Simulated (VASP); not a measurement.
# Vibrations of BiClO at several levels of theory, part 3 of 3

Aim: the vibrations of BiClO at the zone centre, at several levels of theory. The starting structure is a measured crystal structure from the Crystallography Open Database.

VASP 6.6.1.

Results so far: LDA A2u (2) 476.1 cm⁻¹; LDA at the measured cell A2u (2) 470.6 cm⁻¹; PBEsol A2u (2) 471.0 cm⁻¹; PBE A2u (2) 471.3 cm⁻¹; PBEsol + D3(BJ) A2u (2) 474.8 cm⁻¹.

## Step 7: Modes with r2SCAN

Level of this step: r2SCAN; plane waves and PAW (Bi_d, Cl, O) (VASP).

r2SCAN adds the kinetic-energy density, costs more than a GGA and is run with LASPH. The cell comes from a relaxation at this level, not shown (114.50 Å³).

File INCAR:

```
SYSTEM = BiClO
PREC = Accurate
ENCUT = 520
EDIFF = 1E-08
NELM = 100
ISMEAR = 0
SIGMA = 0.03
LREAL = .FALSE.
ALGO = Normal
METAGGA = R2SCAN
LASPH = .TRUE.
NBANDS = 34
LORBIT = 11
LWAVE = .FALSE.
LCHARG = .FALSE.
KPAR = 8
IBRION = 6
NFREE = 2
POTIM = 0.015
NSW = 1
ISIF = 2
```

File POSCAR:

```
BiClO
1.0
    3.8989841754      0.0000000000      0.0000000000
    0.0000000000      3.8989841754      0.0000000000
    0.0000000000      0.0000000000      7.5317156468
Bi Cl O
2 2 2
Direct
    0.0000000000      0.5000000000      0.6672781222
    0.5000000000      0.0000000000      0.3327218778
    0.5000000000      0.0000000000      0.8464368247
    0.0000000000      0.5000000000      0.1535631753
    0.5000000000      0.5000000000      0.5000000000
    0.0000000000      0.0000000000      0.5000000000
```

File KPOINTS:

```
Automatic mesh
0
Gamma
6 6 4
0 0 0
```

PAW data sets: Bi_d, Cl and O (PBE family, release 64).

Run with:

```console
mpirun -np 8 vasp_std
```

The program printed:

```text
[banner, memory and clock lines left out]
running    8 mpi-ranks, on    1 nodes
[...]
[... a notice as in an earlier step ...]

 [... a notice as in an earlier step ...]

 LDA part: xc-table for (None), standard interpolation
 POSCAR, INCAR and KPOINTS ok, starting setup
[...]
entering main loop
       N       E                     dE             d eps       ncg     rms          rms(c)
DAV:   1     0.553213805972E+03    0.55321E+03   -0.29192E+04  2048   0.192E+03
DAV:   2    -0.681357053555E+02   -0.62135E+03   -0.60646E+03  2194   0.515E+02
DAV:   3    -0.163623389230E+03   -0.95488E+02   -0.92448E+02  2476   0.206E+02
DAV:   4    -0.168410273400E+03   -0.47869E+01   -0.47461E+01  2368   0.488E+01
[...]
DAV:  17    -0.149506423499E+03    0.82980E-07   -0.17855E-08  1346   0.132E-03    0.144E-04
DAV:  18    -0.149506423513E+03   -0.14244E-07   -0.46180E-09  1038   0.710E-04    0.709E-05
DAV:  19    -0.149506423514E+03   -0.39836E-09   -0.97758E-10  1038   0.337E-04
   1 F= -.14950642E+03 E0= -.14950642E+03  d E =-.682266E-17
[... from here on, the cycles between the ionic steps are left out ...]
   2 F= -.14950610E+03 E0= -.14950610E+03  d E =-.722263E-17
   3 F= -.14950610E+03 E0= -.14950610E+03  d E =-.722459E-17
   4 F= -.14950472E+03 E0= -.14950472E+03  d E =-.101166E-14
   5 F= -.14950476E+03 E0= -.14950476E+03  d E =-.281101E-18
   6 F= -.14950619E+03 E0= -.14950619E+03  d E =-.727131E-17
   7 F= -.14950619E+03 E0= -.14950619E+03  d E =-.727723E-17
   8 F= -.14950600E+03 E0= -.14950600E+03  d E =-.491167E-15
   9 F= -.14950607E+03 E0= -.14950607E+03  d E =-.761019E-19
  10 F= -.14950551E+03 E0= -.14950551E+03  d E =-.668342E-17
  11 F= -.14950551E+03 E0= -.14950551E+03  d E =-.667901E-17
  12 F= -.14950516E+03 E0= -.14950516E+03  d E =-.787938E-19
  13 F= -.14950516E+03 E0= -.14950516E+03  d E =-.788477E-19
 Finite differences progress:
  Degree of freedom:   6/  6
  Displacement:        2/  2
  Total:              12/ 12
```

Wall time 19 min (8 MPI ranks of Intel Xeon Platinum 8488C (Sapphire Rapids), shared host); peak memory 4.1 GiB.

OUTCAR, selected parts (step 7):

```text
  Total       -0.0738283      0.0685245      0.0039817      0.0000000      0.0000000      0.0000000
  in kB       -1.0330860      0.9588698      0.0557163      0.0000000      0.0000000      0.0000000
  external PRESSURE =      -0.0061666 kB  Pullay stress =       0.0000000 kB

 POSITION                                       TOTAL-FORCE (eV/Angst)
 -----------------------------------------------------------------------------------
      0.00000      1.94949      5.02575         0.000000      0.000000     -0.077905
      1.94949      0.00000      2.50597         0.000000      0.000000     -0.076393
      1.94949      0.00000      6.37512         0.000000      0.000000     -0.022625
      0.00000      1.94949      1.15659         0.000000      0.000000     -0.018749
      1.94949      1.94949      3.75086         0.000000      0.000000      0.168400
      0.00000      0.00000      3.76586         0.000000      0.000000      0.027272
 -----------------------------------------------------------------------------------
    total drift:                               -0.000000     -0.000000     -0.000277

  FREE ENERGIE OF THE ION-ELECTRON SYSTEM (eV)
  ---------------------------------------------------
  free  energy   TOTEN  =      -149.5051621591 eV

  energy  without entropy=     -149.5051621591  energy(sigma->0) =     -149.50516216

[... 1 part as in an earlier step ...]

[... 2 further parts left out ...]
[key lines of the parts left out:]
E-fermi :   4.2642
```

With r2SCAN the modes are at the top A2u (2) 486.5, Eg (3) 449.1 cm⁻¹, at the bottom Eu (1) 78.8, Eg (1) 67.2 cm⁻¹, with 6 more of the listed ones between; the largest shift is -24.0 cm⁻¹, in Eu (1), from LDA.

## Step 8: Modes with r2SCAN + rVV10 (not reached)

rVV10 adds a nonlocal correlation energy for dispersion. This run starts from the cell of an earlier relaxation, which isn't shown and was stopped at its time limit. The run named in the heading was never made; what follows is the relaxation that should come before it.

File INCAR:

```
SYSTEM = BiClO
PREC = Accurate
ENCUT = 520
EDIFF = 1E-07
NELM = 100
ISMEAR = 0
SIGMA = 0.03
LREAL = .FALSE.
ALGO = Normal
METAGGA = R2SCAN
LUSE_VDW = .TRUE.
IVDW_NL = 2
BPARAM = 11.95
CPARAM = 0.0093
LASPH = .TRUE.
NBANDS = 34
LORBIT = 11
LWAVE = .FALSE.
LCHARG = .FALSE.
KPAR = 8
IBRION = 2
NSW = 50
ISIF = 3
EDIFFG = -0.002
```

File POSCAR:

```
BiClO
1.0
    3.8925184511      0.0000000000      0.0000000000
    0.0000000000      3.8925184511      0.0000000000
    0.0000000000      0.0000000000      7.3621386275
Bi Cl O
2 2 2
Direct
    0.0000000000      0.5000000000      0.6710219615
    0.5000000000      0.0000000000      0.3289780385
    0.5000000000      0.0000000000      0.8516690635
    0.0000000000      0.5000000000      0.1483309365
    0.5000000000      0.5000000000      0.5000000000
    0.0000000000      0.0000000000      0.5000000000
```

KPOINTS is that of step 7.

Run with:

```console
mpirun -np 8 vasp_std
```

The program printed:

```text
[banner, memory and clock lines left out]
running    8 mpi-ranks, on    1 nodes
[...]
[... a notice as in an earlier step ...]

|                                                                             |
|               ----> ADVICE to this user running VASP <----                  |
|                                                                             |
|     You have switched on vdW-DFT.                                           |
|     This routine was written and supplied by Jiri Klimes. We recommend      |
|     that you carefully read and cite the following publications:            |
|       J. Klimes, D.R. Bowler, A. Michelides                                 |
|          J. Phys.: Cond Matt. 22 022201 (2010)                              |
|       J. Klimes, D.R. Bowler, A. Michelides                                 |
|          Phys. Rev. B. 83, 195131 (2011)                                    |
|     and references therein.                                                 |
[...]
Total rVV10 correction in eV:      1.3900151    58.7470346
Total rVV10 correction in eV:      1.3900151    58.7470346
Total rVV10 correction in eV:      1.3900151    58.7470346
Total rVV10 correction in eV:      1.3900151    58.7470346
Total rVV10 correction in eV:      1.3900155    58.7470346
Total rVV10 correction in eV:      1.3900155    58.7470346
Total rVV10 correction in eV:      1.3900155    58.7470346
Total rVV10 correction in eV:      1.3900155    58.7470346
Total rVV10 correction in eV:      1.3900155    58.7470346
Total rVV10 correction in eV:      1.3900155    58.7470346
Total rVV10 correction in eV:      1.3900155    58.7470346
Total rVV10 correction in eV:      1.3900155    58.7470346
   1 F= -.14810077E+03 E0= -.14810077E+03  d E =-.148101E+03
[... from here on, the cycles between the ionic steps are left out ...]
   2 F= -.14810077E+03 E0= -.14810077E+03  d E =-.319017E-05
   3 F= -.14810078E+03 E0= -.14810078E+03  d E =-.774531E-05
   4 F= -.14810078E+03 E0= -.14810078E+03  d E =-.781385E-05
[...]
hard stop encountered!  aborting job ...
[...]
|     The electronic self-consistency was not achieved in the given           |
[...]
soft stop encountered!  aborting job ...
   5 F= -.14810078E+03 E0= -.14810078E+03  d E =-.124514E-11
 deleting file STOPCAR
```

Elapsed: 8.4 min, on 8 MPI ranks; peak memory 4 GiB.

The run was stopped at its time limit, after 5 ionic steps.

## Step 9: The runs compared

```
                     run            ended  A2u (2)  Eg (3)    B1g  Eu (2)  A1g (1)  A2u (1)  Eu (1)  Eg (1)  core minutes
                     LDA        converged    476.1   452.7  403.0   304.5    151.2    134.3   102.8    76.3          39.5
LDA at the measured cell        converged    470.6   439.1  395.6   293.6    139.5    126.1    85.3    71.1          40.3
                  PBEsol        converged    471.0   444.0  394.2   294.8    143.1    128.9    91.1    71.3          46.7
                     PBE        converged    471.3   433.9  378.5   278.4    133.0    133.7    67.3    62.3          48.4
         PBEsol + D3(BJ)        converged    474.8   454.2  402.6   305.3    154.3    137.8   105.9    75.7          42.7
                  r2SCAN        converged    486.5   449.1  399.9   288.2    144.4    132.2    78.8    67.2         150.0
          r2SCAN + rVV10  cut off by time        -       -      -       -        -        -       -       -          67.3
```

Modes are in cm⁻¹, degenerate ones as one, matched between runs by symmetry and order. A number in brackets counts the listed modes of one symmetry from the lowest. The symmetry labels come from an automatic analysis and can be wrong where levels nearly coincide. Between the highest four and the lowest four, 2 more are left out. Core minutes are wall time times ranks of the run shown, on a shared host.

## Step 10: Results

| Item | Value |
| --- | --- |
| A2u (2), LDA | 476.1 cm⁻¹ |
| Eg (1), LDA | 76.3 cm⁻¹ |
| A2u (2), LDA at the measured cell | 470.6 cm⁻¹ |
| Eg (1), LDA at the measured cell | 71.1 cm⁻¹ |
| A2u (2), PBEsol | 471.0 cm⁻¹ |
| Eg (1), PBEsol | 71.3 cm⁻¹ |
| A2u (2), PBE | 471.3 cm⁻¹ |
| Eg (1), PBE | 62.3 cm⁻¹ |
| A2u (2), PBEsol + D3(BJ) | 474.8 cm⁻¹ |
| Eg (1), PBEsol + D3(BJ) | 75.7 cm⁻¹ |
| A2u (2), r2SCAN | 486.5 cm⁻¹ |
| Eg (1), r2SCAN | 67.2 cm⁻¹ |

**Reading.** Among the runs matched mode by mode, on the cells relaxed at each level, the A2u (2) mode of BiClO, the highest of the listed ones in the run with LDA, lies between 471 cm⁻¹ (PBEsol) and 487 cm⁻¹ (r2SCAN). Among the runs matched mode by mode, on the cells relaxed at each level, the Eg (1) mode of BiClO, the lowest of the listed ones in the run with LDA, lies between 62.3 cm⁻¹ (PBE) and 76.3 cm⁻¹ (LDA). Taking the measured cell, +4.3 % in volume, instead of the one relaxed with LDA moves Eg (2) by -21.1 cm⁻¹. The edges differ by a +0.8 %, b +0.8 % and c +2.7 %. LASPH is on in some of these runs and off in others, which adds a little to the differences. Spin-orbit coupling is left out, which can matter with elements this heavy. The relaxed cells differ from the measured one by up to 9 % along an edge (PBE), so the modes are those of cells that far off. The frequencies are harmonic, and the splitting of polar modes by their long-range field is left out. No result to use came from r2SCAN + rVV10. Further runs on this material are not shown.

[Lines on the potential files, build, host, timing and source positions are cut from VASP's logs without a mark.]

[Logs are printed without paths, hosts, clocks, repeated set-up lines and the standing remarks that a program may print on its own settings, such as how far it seeks lower states.]

[Hosts, paths, dates, database ids (printed as entryN), source tags and the programs' standing remarks are cut or masked in the printed files.]
